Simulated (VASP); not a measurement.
# BaMn2P2: how cutoff and mesh change the moments

How far do the magnetic moments of BaMn2P2 depend on cutoff and mesh? The starting structure is a measured crystal structure from the Crystallography Open Database. The reference starts from antiferromagnetic moments, in one pattern that fits into this cell.

Main program and level: VASP 6.6.1; Kohn-Sham DFT with plane waves and PAW; PBEsol.

## Step 1: Set-up

Symmetry: I4/mmm, No. 139, tetragonal system. The conventional cell has a = 4.037 Å, b = 4.037 Å, c = 13.061 Å, α = 90.00°, β = 90.00°, γ = 90.00°. Ba has 8 P at 3.41 Å nearest. Nearest to Mn lie 4 P at 2.46 Å. P has 4 Mn at 2.46 Å and 4 Ba at 3.41 Å nearest. Farther neighbours are not listed.

Coordinates:

```xyz
5
Lattice="-2.0185 2.0185 6.5305 2.0185 -2.0185 6.5305 2.0185 2.0185 -6.5305" Properties=species:S:1:pos:R:3 pbc="T T T"
Ba    0.0000    0.0000    0.0000
Mn    2.0185    0.0000    3.2652
Mn    0.0000    2.0185    3.2652
P     0.0000    0.0000    8.3982
P     0.0000    0.0000    4.6628
```

## Step 2: Reference run

INCAR

```
SYSTEM = BaMn2P2
PREC = Accurate
ENCUT = 400
EDIFF = 1E-06
NELM = 150
ISMEAR = 1
SIGMA = 0.1
LREAL = .FALSE.
ALGO = Normal
GGA = PS
NBANDS = 31
ISPIN = 2
MAGMOM = 0 4 -4 0 0
LMAXMIX = 4
LORBIT = 11
LWAVE = .FALSE.
LCHARG = .FALSE.
KPAR = 4
```

POSCAR

```
BaMn2P2
1.0
   -2.0185000000      2.0185000000      6.5305000000
    2.0185000000     -2.0185000000      6.5305000000
    2.0185000000      2.0185000000     -6.5305000000
Ba Mn P
1 2 2
Direct
    0.0000000000      0.0000000000      0.0000000000
    0.2500000000      0.7500000000      0.5000000000
    0.7500000000      0.2500000000      0.5000000000
    0.6430000000      0.6430000000      0.0000000000
    0.3570000000      0.3570000000      0.0000000000
```

KPOINTS

```
Automatic mesh
0
Gamma
10 10 10
0 0 0
```

Potentials, in the order of the species: Ba_sv, Mn_pv and P (PBE family, release 64).

Launch:

```console
$ mpirun -np 4 vasp_std
```

Output:

```text
[banner, memory and clock lines left out]
running    4 mpi-ranks, on    1 nodes
 distrk:  each k-point on    1 cores,    4 groups
 distr:  one band on    1 cores,    1 groups

 POSCAR found type information on POSCAR BaMnP
 POSCAR found :  3 types and       5 ions
|                                                                             |
|               ----> ADVICE to this user running VASP <----                  |
|                                                                             |
|     You enforced a specific xc type in the INCAR file but a different       |
|     [... a line on the potential file left out ...]
|     I HOPE YOU KNOW WHAT YOU ARE DOING!                                     |
|                                                                             |

 LDA part: xc-table for (Slater+PW92), standard interpolation
 POSCAR, INCAR and KPOINTS ok, starting setup
 FFT: planning ... GRIDC
 FFT: planning ... GRID_SOFT
 FFT: planning ... GRID
 WAVECAR not read
 entering main loop
       N       E                     dE             d eps       ncg     rms          rms(c)
DAV:   1     0.387552646643E+03    0.38755E+03   -0.21119E+04 13896   0.125E+03
DAV:   2    -0.110889044821E+02   -0.39864E+03   -0.38103E+03 13680   0.365E+02
DAV:   3    -0.402152463306E+02   -0.29126E+02   -0.28078E+02 16486   0.102E+02
DAV:   4    -0.411400545567E+02   -0.92481E+00   -0.91717E+00 16864   0.164E+01
DAV:   5    -0.411683688017E+02   -0.28314E-01   -0.28299E-01 17214   0.270E+00    0.226E+01
DAV:   6    -0.484101433227E+02   -0.72418E+01   -0.11413E+02 16953   0.768E+01    0.435E+01
DAV:   7    -0.359006010928E+02    0.12510E+02   -0.69476E+01 15825   0.631E+01    0.109E+01
DAV:   8    -0.365643215672E+02   -0.66372E+00   -0.45767E+00 14995   0.105E+01    0.563E+00
DAV:   9    -0.365401675312E+02    0.24154E-01   -0.66572E-01 17488   0.588E+00    0.328E+00
DAV:  10    -0.365630363895E+02   -0.22869E-01   -0.46506E-01 18333   0.510E+00    0.169E+00
DAV:  11    -0.365629605822E+02    0.75807E-04   -0.49115E-02 14218   0.160E+00    0.968E-01
DAV:  12    -0.365633653260E+02   -0.40474E-03   -0.16963E-02 18146   0.995E-01    0.264E-01
DAV:  13    -0.365633857504E+02   -0.20424E-04   -0.38382E-03 16644   0.420E-01    0.819E-02
DAV:  14    -0.365634161789E+02   -0.30429E-04   -0.17828E-04 15173   0.805E-02    0.658E-02
DAV:  15    -0.365634206160E+02   -0.44371E-05   -0.40792E-05 16536   0.462E-02    0.230E-02
DAV:  16    -0.365634215434E+02   -0.92739E-06   -0.87835E-06 14736   0.159E-02
   1 F= -.36563422E+02 E0= -.36563713E+02  d E =0.873207E-03  mag=     0.0000
```

Elapsed: 2.6 min, on 4 MPI ranks of Intel Xeon 6975P-C (Granite Rapids), shared host; peak memory 2.6 GiB.

The logs omit lines about the potential files and the build; timing stands in the text.

OUTCAR, selected parts (step 2):

```text
ion  position               nearest neighbor table
   1  0.000  0.000  0.000-   4 3.41   4 3.41   4 3.41   5 3.41   4 3.41   5 3.41   5 3.41   5 3.41
                             2 3.84   3 3.84   3 3.84   2 3.84   3 3.84   2 3.84   2 3.84   3 3.84
   2  0.250  0.750  0.500-   5 2.46   4 2.46   5 2.46   4 2.46   3 2.85   3 2.85   3 2.85   3 2.85
                             1 3.84   1 3.84   1 3.84   1 3.84
   3  0.750  0.250  0.500-   5 2.46   4 2.46   5 2.46   4 2.46   2 2.85   2 2.85   2 2.85   2 2.85
                             1 3.84   1 3.84   1 3.84   1 3.84
   4  0.643  0.643  0.000-   2 2.46   3 2.46   2 2.46   3 2.46   1 3.41   1 3.41   1 3.41   1 3.41

  LATTYP: Found a body centered tetragonal cell.
 ALAT       =     4.0370000000
 C/A-ratio  =     3.2353232598

 Subroutine GETGRP returns: Found 16 space group operations
 (whereof 16 operations were pure point group operations)

The static configuration has the point symmetry D_4h.

 Found    102 irreducible k-points:

   k-points           NKPTS =    102   k-points in BZ     NKDIM =    102   number of bands    NBANDS=     31

   dimension x,y,z NGX =    48 NGY =   48 NGZ =   48
   dimension x,y,z NGXF=    96 NGYF=   96 NGZF=   96

   ENCUT  =  400.0 eV  29.40 Ry    5.42 a.u.  11.62 11.62 11.62*2*pi/ulx,y,z

   NELECT =      46.0000    total number of electrons

 k-points in reciprocal lattice and weights: Automatic mesh
   0.00000000  0.00000000  0.00000000       0.001
   0.10000000 -0.00000000  0.00000000       0.008
   0.20000000 -0.00000000  0.00000000       0.008
   0.30000000 -0.00000000  0.00000000       0.008
   0.40000000 -0.00000000  0.00000000       0.008
   0.50000000 -0.00000000  0.00000000       0.004
   0.10000000  0.10000000  0.00000000       0.008
   0.20000000  0.10000000  0.00000000       0.016
   0.30000000  0.10000000  0.00000000       0.016
[...]
-0.40000000 -0.40000000  0.40000000       0.002
   0.50000000  0.50000000  0.50000000       0.001

 average (electrostatic) potential at core
       1 -34.6318       2 -69.1167       3 -69.1167       4 -82.6681       5 -82.6681

 E-fermi :   5.4291

 spin component 1
 k-point     1 :       0.0000    0.0000    0.0000
  band No.  band energies     occupation
    ...
     19       3.0191      1.00000
     20       3.2385      1.00000
     21       5.2840      1.02977
     22       5.2840      1.02977
     23       5.4269      0.51872
     24       5.7617     -0.00001
     25       5.8023     -0.00000
     26       6.7880     -0.00000
     27       7.4512      0.00000
     28       7.7759      0.00000
    ...

 k-point     2 :       0.1000   -0.0000    0.0000
  band No.  band energies     occupation
    ...
     19       3.1275      1.00000
     20       3.2933      1.00000
     21       4.9247      1.00000
     22       5.2302      1.00828
     23       5.3759      0.88719
     24       5.7972     -0.00000
     25       6.0204     -0.00000
     26       6.7786     -0.00000
     27       7.3733     -0.00000
     28       7.7447      0.00000
    ...

 k-point     3 :       0.2000   -0.0000    0.0000
  band No.  band energies     occupation
    ...
     19       3.3365      1.00000
     20       3.3478      1.00000
     21       4.4226      1.00000
     22       5.0757      1.00000
     23       5.1529      1.00033
     24       5.9599     -0.00000
     25       6.1747     -0.00000
     26       6.7853     -0.00000
     27       7.3694     -0.00000
     28       7.4981      0.00000
    ...

 k-point     4 :       0.3000   -0.0000    0.0000
  band No.  band energies     occupation
    ...
     19       3.3164      1.00000
     20       3.6027      1.00000
     21       4.0674      1.00000
     22       4.8515      1.00000
     23       4.8982      1.00000
     24       6.0216     -0.00000
     25       6.1963     -0.00000
     26       6.8029     -0.00000
     27       7.2724     -0.00000
     28       7.3484     -0.00000
    ...

 k-point     5 :       0.4000   -0.0000    0.0000
  band No.  band energies     occupation
    ...
     19       3.2291      1.00000
     20       3.8390      1.00000
     21       3.8511      1.00000
     22       4.6128      1.00000
     23       4.7579      1.00000
     24       5.9262     -0.00000
     25       6.2901     -0.00000
     26       6.7050     -0.00000
     27       7.1724     -0.00000
     28       7.3459     -0.00000
    ...

 k-point     6 :       0.5000   -0.0000    0.0000
  band No.  band energies     occupation
    ...
     19       3.1552      1.00000
     20       3.7312      1.00000
     21       3.9891      1.00000
     22       4.4771      1.00000
     23       4.7378      1.00000
     24       5.8827     -0.00000
     25       6.3206     -0.00000
     26       6.6397     -0.00000
     27       7.0743     -0.00000
     28       7.4592      0.00000
    ...

  Total       -4.9269716     -4.9269716     -4.5824330      0.0000000      0.0000000      0.0000000
  in kB      -74.1697321    -74.1697321    -68.9831111      0.0000000      0.0000000      0.0000000
  external PRESSURE =     -72.4408584 kB  Pullay stress =       0.0000000 kB

  energy-cutoff  :      400.00
  volume of cell :      106.43
      direct lattice vectors                 reciprocal lattice vectors
    -2.018500000  2.018500000  6.530500000     0.000000000  0.247708695  0.076563816
     2.018500000 -2.018500000  6.530500000     0.247708695  0.000000000  0.076563816
     2.018500000  2.018500000 -6.530500000     0.247708695  0.247708695  0.000000000

 POSITION                                       TOTAL-FORCE (eV/Angst)
 -----------------------------------------------------------------------------------
      0.00000      0.00000      0.00000         0.000000      0.000000      0.000000
      2.01850     -0.00000      3.26525         0.000000      0.000000     -0.000000
     -0.00000      2.01850      3.26525         0.000000      0.000000     -0.000000
      0.00000      0.00000      8.39822         0.000000      0.000000      0.990133
      0.00000      0.00000      4.66278        -0.000000     -0.000000     -0.990133
 -----------------------------------------------------------------------------------
    total drift:                                0.000000     -0.000000      0.000000

  FREE ENERGIE OF THE ION-ELECTRON SYSTEM (eV)
  ---------------------------------------------------
  free  energy   TOTEN  =       -36.5634215434 eV

  energy  without entropy=      -36.5642947507  energy(sigma->0) =      -36.56371261

 total charge
# of ion       s       p       d       tot
------------------------------------------
    1        2.004   5.582   0.310   7.896
    2        0.289   6.265   5.011  11.565
    3        0.289   6.265   5.011  11.565
    4        1.022   1.469   0.000   2.491
    5        1.022   1.469   0.000   2.491
--------------------------------------------------
tot          4.626  21.051  10.331  36.008

 magnetization (x)
# of ion       s       p       d       tot
------------------------------------------
    1        0.000   0.000   0.000   0.000
    2        0.038   0.051   3.280   3.369
    3       -0.038  -0.051  -3.280  -3.369
    4        0.000   0.000   0.000   0.000
    5        0.000   0.000   0.000   0.000
--------------------------------------------------
tot         -0.000   0.000   0.000  -0.000

[... 1 further part left out ...]
```

The PAW data sets were made with PBE, which is usual practice but a small mismatch for other functionals. At this level the cell is under a tension of 7.2 GPa, so at these settings it is away from equilibrium. Methfessel-Paxton smearing is not meant for a cell with a gap.

Reference: the moments inside the Mn spheres have a mean size of 3.37 μB, and the cell carries 0.00 μB, with a gap of 0.05 eV on the mesh.

## Step 3: Run with a 5×5×5 mesh

Against step 2 the input has a 5×5×5 mesh.

INCAR is that of step 2.

POSCAR is that of step 2.

KPOINTS

```
Automatic mesh
0
Gamma
5 5 5
0 0 0
```

Launch:

```console
$ mpirun -np 4 vasp_std
```

Output:

```text
[banner, memory and clock lines left out]
running    4 mpi-ranks, on    1 nodes
[...]
[... a notice as in an earlier step ...]

 LDA part: xc-table for (Slater+PW92), standard interpolation
 POSCAR, INCAR and KPOINTS ok, starting setup
[...]
entering main loop
       N       E                     dE             d eps       ncg     rms          rms(c)
DAV:   1     0.386078095616E+03    0.38608E+03   -0.21268E+04  2448   0.125E+03
DAV:   2    -0.115500764255E+02   -0.39763E+03   -0.37923E+03  2469   0.362E+02
DAV:   3    -0.402450848654E+02   -0.28695E+02   -0.27752E+02  2875   0.101E+02
DAV:   4    -0.411242519947E+02   -0.87917E+00   -0.87220E+00  2966   0.161E+01
[...]
DAV:  14    -0.365539547743E+02   -0.32261E-04   -0.18458E-04  2675   0.811E-02    0.654E-02
DAV:  15    -0.365539598013E+02   -0.50271E-05   -0.47670E-05  2972   0.512E-02    0.242E-02
DAV:  16    -0.365539607250E+02   -0.92368E-06   -0.92169E-06  2562   0.190E-02
   1 F= -.36553961E+02 E0= -.36554284E+02  d E =0.968386E-03  mag=     0.0000
```

Wall time 41 s (4 MPI ranks); peak memory 1.8 GiB; 2.7 min of CPU time.

From OUTCAR (step 3):

```text
  Total       -4.9262215     -4.9262215     -4.6049811      0.0000000      0.0000000      0.0000000
  in kB      -74.1584392    -74.1584392    -69.3225457      0.0000000      0.0000000      0.0000000
  external PRESSURE =     -72.5464747 kB  Pullay stress =       0.0000000 kB

 POSITION                                       TOTAL-FORCE (eV/Angst)
 -----------------------------------------------------------------------------------
      0.00000      0.00000      0.00000         0.000000      0.000000      0.000000
      2.01850     -0.00000      3.26525         0.000000      0.000000      0.000000
     -0.00000      2.01850      3.26525         0.000000      0.000000      0.000000
      0.00000      0.00000      8.39822         0.000000      0.000000      0.984705
      0.00000      0.00000      4.66278        -0.000000     -0.000000     -0.984705
 -----------------------------------------------------------------------------------
    total drift:                                0.000000     -0.000000      0.000000

  FREE ENERGIE OF THE ION-ELECTRON SYSTEM (eV)
  ---------------------------------------------------
  free  energy   TOTEN  =       -36.5539607250 eV

  energy  without entropy=      -36.5549291113  energy(sigma->0) =      -36.55428352

 magnetization (x)
# of ion       s       p       d       tot
------------------------------------------
    1        0.000   0.000   0.000   0.000
    2        0.038   0.051   3.277   3.366
    3       -0.038  -0.051  -3.277  -3.366
    4        0.000   0.000   0.000   0.000
    5        0.000   0.000   0.000   0.000
--------------------------------------------------
tot          0.000   0.000  -0.000  -0.000

[... 1 part as in an earlier step ...]

[... 2 further parts left out ...]
[key lines of the parts left out:]
E-fermi :   5.4304
```

A 5×5×5 mesh: the moments inside the Mn spheres have a mean size of 3.37 μB, and the cell carries 0.00 μB, with a gap of 0.05 eV on the mesh.

[end of part 1 of 2]

[Lines on the potential files, build, host, timing and source positions are cut from VASP's logs without a mark.]

[Logs are printed without paths, hosts, clocks, repeated set-up lines and the standing remarks that a program may print on its own settings, such as how far it seeks lower states.]

[Hosts, paths, dates, database ids (printed as entryN), source tags and the programs' standing remarks are cut or masked in the printed files.]
